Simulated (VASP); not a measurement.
# Input and output of a VASP PBE single-point calculation on CsGeBr₃ (strained database structure)

INCAR

```
NBANDS = 30
ISMEAR = -1
EDIFF = 1E-7
LCHARG = .FALSE.
IBRION = -1
ENCUT = 520
LREAL = .FALSE.
NELM = 120
PREC = Accurate
SIGMA = 0.02
LWAVE = .FALSE.
ISIF = 2
GGA = PE
LASPH = .TRUE.
NSW = 0
```

KPOINTS

```
KPOINTS created by Atomic Simulation Environment
0
Gamma
4 4 4
0 0 0
```

KPOINTS_OPT

```
special points
8
Reciprocal
0.0000000000 0.0000000000 0.0000000000 1
0.5000000000 0.5000000000 0.5000000000 1
0.5275505591 0.4724494409 0.5000000000 1
0.5000000000 -0.4724494409 0.4724494409 1
0.5000000000 0.0000000000 0.0000000000 1
0.4862247204 -0.4862247204 0.0000000000 1
0.5137752796 0.0000000000 0.4862247204 1
0.5000000000 0.0000000000 0.5000000000 1
```

POSCAR

```
Cs Ge Br
 1.0000000000000000
     3.8758336206895962    2.2377135842226736    3.3040937432112876
    -3.8758336206895962    2.2377135842226736    3.3040937432112876
     0.0000000000000000   -4.4754271684953473    3.3040937431774249
 Cs  Ge  Br
   1   1   3
Cartesian
 -0.0000000000000000 -0.0000000000001276  0.0252918946010652
  0.0000000000000001 -0.0000000000239119  4.7403811243158911
 -1.8782172591346169 -1.0843892401752597  3.4270566291998108
  0.0000000000000001  2.1687784802986574  3.4270566292162208
  1.8782172591346171 -1.0843892401752597  3.4270566291998108
```

VASP ran with the recommended PBE PAW datasets (44 valence electrons in the cell).

Command

```
mpirun -np 1 vasp_std
```

OSZICAR

```
N       E                     dE             d eps       ncg     rms          rms(c)
DAV:   1     0.382073778813E+03    0.38207E+03   -0.19515E+04  1020   0.192E+03
DAV:   2     0.390943163129E+02   -0.34298E+03   -0.32674E+03   928   0.529E+02
DAV:   3    -0.137252895813E+02   -0.52820E+02   -0.52406E+02   904   0.136E+02
DAV:   4    -0.161322651213E+02   -0.24070E+01   -0.24023E+01   994   0.367E+01
DAV:   5    -0.161805166811E+02   -0.48252E-01   -0.48241E-01   960   0.475E+00    0.574E+00
DAV:   6    -0.158686437424E+02    0.31187E+00   -0.53266E-01  1200   0.439E+00    0.350E+00
DAV:   7    -0.158526272539E+02    0.16016E-01   -0.25709E-01   970   0.223E+00    0.110E+00
DAV:   8    -0.158570596392E+02   -0.44324E-02   -0.30770E-02   972   0.137E+00    0.165E-01
DAV:   9    -0.158575380147E+02   -0.47838E-03   -0.23562E-03  1036   0.438E-01    0.753E-02
DAV:  10    -0.158578385643E+02   -0.30055E-03   -0.44438E-04   952   0.129E-01    0.379E-02
DAV:  11    -0.158579002739E+02   -0.61710E-04   -0.91478E-05   976   0.719E-02    0.868E-03
DAV:  12    -0.158579024577E+02   -0.21838E-05   -0.92209E-06  1020   0.180E-02    0.470E-03
DAV:  13    -0.158579030472E+02   -0.58950E-06   -0.18323E-06   888   0.725E-03    0.945E-04
DAV:  14    -0.158579030443E+02    0.28822E-08   -0.89919E-08   722   0.314E-03
   1 F= -.15857903E+02 E0= -.15857903E+02  d E =-.436629E-11
       N       E                     dE             ncg
DAV:   1     0.305563849452E+03   -0.77638E+04      628
DAV:   2    -0.243544958795E+04   -0.27410E+04      574
DAV:   3    -0.286116916986E+04   -0.42572E+03      576
DAV:   4    -0.287874248200E+04   -0.17573E+02      560
DAV:   5    -0.287915573871E+04   -0.41326E+00      622
DAV:   6    -0.287916884941E+04   -0.13111E-01      598
DAV:   7    -0.287916939683E+04   -0.54742E-03      662
DAV:   8    -0.287916940703E+04   -0.10191E-04      592
DAV:   9    -0.287916940750E+04   -0.47711E-06      494
DAV:  10    -0.287916940753E+04   -0.27663E-07      382
```

From OUTCAR

```
k-points           NKPTS =     13   k-points in BZ     NKDIM =     13   number of bands    NBANDS=     30

   NELECT =      44.0000    total number of electrons

   dimension x,y,z NGX =    42 NGY =   42 NGZ =   42
   dimension x,y,z NGXF=    84 NGYF=   84 NGZF=   84

  energy-cutoff  :      520.00
  volume of cell :      171.94
      direct lattice vectors                 reciprocal lattice vectors
     3.875833621  2.237713584  3.304093743     0.129004506  0.074480786  0.100884950
    -3.875833621  2.237713584  3.304093743    -0.129004506  0.074480786  0.100884950
     0.000000000 -4.475427168  3.304093743     0.000000000 -0.148961572  0.100884950

 k-points in reciprocal lattice and weights: KPOINTS created by Atomic Simulation Env
   0.00000000  0.00000000  0.00000000       0.016
   0.25000000  0.00000000 -0.00000000       0.094
   0.50000000  0.00000000 -0.00000000       0.047
   0.25000000  0.25000000 -0.00000000       0.094
   0.50000000  0.25000000 -0.00000000       0.188
  -0.25000000  0.25000000  0.00000000       0.094
   0.50000000  0.50000000 -0.00000000       0.047
   0.25000000  0.25000000  0.25000000       0.031
   ...

 E-fermi :   2.4896

 k-point     1 :       0.0000    0.0000    0.0000
  band No.  band energies     occupation
      1     -23.1206      2.00000
      2     -23.1206      2.00000
      3     -23.0978      2.00000
      4     -23.0978      2.00000
      5     -23.0862      2.00000
      6     -19.6475      2.00000
      7     -13.7323      2.00000
      8     -12.9455      2.00000
      9     -12.9455      2.00000
     10      -6.5012      2.00000
     11      -6.5012      2.00000
     12      -6.4913      2.00000
     13      -5.4595      2.00000
     14      -3.2155      2.00000
     15      -3.2155      2.00000
     16      -2.6891      2.00000
     17      -0.8122      2.00000
     18      -0.8122      2.00000
     19      -0.6439      2.00000
     20      -0.5045      2.00000
     21      -0.4660      2.00000
     22      -0.4660      2.00000
     23       4.8994      0.00000
     24       5.6041      0.00000
     25       5.6041      0.00000
     26       5.9191      0.00000
     27       6.1951      0.00000
     28       6.1951      0.00000
     29       7.5387      0.00000
     30       7.5547      0.00000

 k-point     2 :       0.2500    0.0000   -0.0000
  band No.  band energies     occupation
      1     -23.1206      2.00000
      2     -23.1201      2.00000
      3     -23.0979      2.00000
      4     -23.0977      2.00000
      5     -23.0862      2.00000
      6     -19.6459      2.00000
      7     -13.6606      2.00000
      8     -13.0316      2.00000
      9     -12.9436      2.00000
     10      -6.4849      2.00000
     11      -6.4809      2.00000
     12      -6.4703      2.00000
     13      -5.8474      2.00000
     14      -3.1746      2.00000
     15      -3.1654      2.00000
     16      -1.9651      2.00000
     17      -0.9344      2.00000
     18      -0.8794      2.00000
     19      -0.7425      2.00000
     20      -0.7025      2.00000
     21      -0.5548      2.00000
     22      -0.3699      2.00000
     23       5.5122      0.00000
     24       5.6213      0.00000
     25       6.0785      0.00000
     26       6.1404      0.00000
     27       6.2602      0.00000
     28       6.7095      0.00000
     29       6.9194      0.00000
     30       7.5537      0.00000

 k-point     3 :       0.5000    0.0000   -0.0000
  band No.  band energies     occupation
      1     -23.1206      2.00000
      2     -23.1197      2.00000
      3     -23.0979      2.00000
      4     -23.0976      2.00000
      5     -23.0862      2.00000
      6     -19.6443      2.00000
      7     -13.5613      2.00000
      8     -13.1454      2.00000
      9     -12.9417      2.00000
     10      -6.4684      2.00000
     11      -6.4613      2.00000
     12      -6.4542      2.00000
     13      -6.1235      2.00000
     14      -3.1310      2.00000
     15      -3.1066      2.00000
     16      -1.6175      2.00000
     17      -1.0525      2.00000
     18      -0.9464      2.00000
     19      -0.8425      2.00000
     20      -0.8047      2.00000
     21      -0.6347      2.00000
     22       0.2335      2.00000
     23       3.9500      0.00000
     24       6.4177      0.00000
     25       6.5794      0.00000
     26       6.8291      0.00000
     27       7.0566      0.00000
     28       7.0609      0.00000
     29       7.1203      0.00000
     30       7.9350      0.00000

 k-point     4 :       0.2500    0.2500   -0.0000
  band No.  band energies     occupation
      1     -23.1204      2.00000
      2     -23.1199      2.00000
      3     -23.0978      2.00000
      4     -23.0977      2.00000
      5     -23.0862      2.00000
      6     -19.6445      2.00000
      7     -13.5946      2.00000
      8     -13.0450      2.00000
      9     -12.9971      2.00000
     10      -6.5008      2.00000
     11      -6.4742      2.00000
     12      -6.4656      2.00000
     13      -6.2284      2.00000
     14      -3.1599      2.00000
     15      -2.5007      2.00000
     16      -1.9371      2.00000
     17      -1.1828      2.00000
     18      -0.9521      2.00000
     19      -0.7802      2.00000
     20      -0.6742      2.00000
     21      -0.3753      2.00000
     22      -0.2132      2.00000
     23       5.3444      0.00000
     24       5.3628      0.00000
     25       6.0948      0.00000
     26       6.4767      0.00000
     27       6.5663      0.00000
     28       6.5733      0.00000
     29       7.1552      0.00000
     30       7.5635      0.00000

 k-point     5 :       0.5000    0.2500   -0.0000
  band No.  band energies     occupation
      1     -23.1203      2.00000
      2     -23.1195      2.00000
      3     -23.0978      2.00000
      4     -23.0976      2.00000
      5     -23.0863      2.00000
      6     -19.6431      2.00000
      7     -13.4900      2.00000
      8     -13.1464      2.00000
      9     -13.0061      2.00000
     10      -6.5412      2.00000
     11      -6.4824      2.00000
     12      -6.4534      2.00000
     13      -6.4378      2.00000
     14      -3.0958      2.00000
     15      -2.2904      2.00000
     16      -1.7915      2.00000
     17      -1.2420      2.00000
     18      -0.9454      2.00000
     19      -0.9221      2.00000
     20      -0.7468      2.00000
     21      -0.4088      2.00000
     22       0.5070      2.00000
     23       3.7509      0.00000
     24       5.2789      0.00000
     25       6.6456      0.00000
     26       6.9448      0.00000
     27       7.1206      0.00000
     28       7.2037      0.00000
     29       7.5384      0.00000
     30       8.0305      0.00000

 k-point     6 :      -0.2500    0.2500    0.0000
  band No.  band energies     occupation
      1     -23.1204      2.00000
      2     -23.1199      2.00000
      3     -23.0978      2.00000
      4     -23.0977      2.00000
      5     -23.0862      2.00000
      6     -19.6445      2.00000
      7     -13.5849      2.00000
      8     -13.0695      2.00000
      9     -12.9871      2.00000
     10      -6.4912      2.00000
     11      -6.4678      2.00000
     12      -6.4572      2.00000
     13      -6.2088      2.00000
     14      -3.1710      2.00000
     15      -2.6450      2.00000
     16      -1.6756      2.00000
     17      -1.2967      2.00000
     18      -0.9314      2.00000
     19      -0.8177      2.00000
     20      -0.6770      2.00000
     21      -0.5522      2.00000
     22      -0.1352      2.00000
     23       5.2269      0.00000
     24       5.6010      0.00000
     25       6.1214      0.00000
     26       6.4102      0.00000
     27       6.5713      0.00000
     28       6.7385      0.00000
     29       7.1153      0.00000
     30       7.6832      0.00000

 k-point     7 :       0.5000    0.5000   -0.0000
  band No.  band energies     occupation
      1     -23.1202      2.00000
      2     -23.1193      2.00000
      3     -23.0978      2.00000
      4     -23.0976      2.00000
      5     -23.0863      2.00000
      6     -19.6418      2.00000
      7     -13.3885      2.00000
      8     -13.1396      2.00000
      9     -13.1088      2.00000
     10      -6.7924      2.00000
     11      -6.5062      2.00000
     12      -6.4942      2.00000
     13      -6.4380      2.00000
     14      -2.9939      2.00000
     15      -2.0488      2.00000
     16      -1.4697      2.00000
     17      -1.2548      2.00000
     18      -1.0696      2.00000
     19      -0.9429      2.00000
     20      -0.8833      2.00000
     21      -0.1265      2.00000
     22       1.1546      2.00000
     23       3.4693      0.00000
     24       3.6109      0.00000
     25       6.6127      0.00000
     26       7.0598      0.00000
     27       7.4309      0.00000
     28       7.8944      0.00000
     29       8.0605      0.00000
     30       8.2628      0.00000

 ...

  Total        2.3452669      2.3452669      2.0277946      0.0000000      0.0000000      0.0000000
  in kB       21.8539338     21.8539338     18.8956271      0.0000000      0.0000000      0.0000000
  external PRESSURE =      20.8678316 kB  Pullay stress =       0.0000000 kB

 POSITION                                       TOTAL-FORCE (eV/Angst)
 -----------------------------------------------------------------------------------
      0.00000     -0.00000      0.02529         0.000000      0.000000     -0.002622
      0.00000     -0.00000      4.74038         0.000000     -0.000000      0.264832
     -1.87822     -1.08439      3.42706        -0.143823     -0.083036     -0.087403
      0.00000      2.16878      3.42706         0.000000      0.166072     -0.087403
      1.87822     -1.08439      3.42706         0.143823     -0.083036     -0.087403
 -----------------------------------------------------------------------------------
    total drift:                               -0.000000     -0.000006      0.000441

  FREE ENERGIE OF THE ION-ELECTRON SYSTEM (eV)
  ---------------------------------------------------
  free  energy   TOTEN  =       -15.8579030443 eV

  energy  without entropy=      -15.8579030443  energy(sigma->0) =      -15.85790304
```

```json
{
 "gap between bands v and c": "0.91 eV",
 "least direct gap": "0.91 eV",
 "pressure": "2.1 GPa",
 "largest force": "0.26 eV/Å"
}
```

Band v is the last that the valence electrons fill when counted band by band, and c is the next.

The run took about 71 s on one core of a shared host (Intel Xeon Platinum 8488C) and held 0.31 GiB at most.
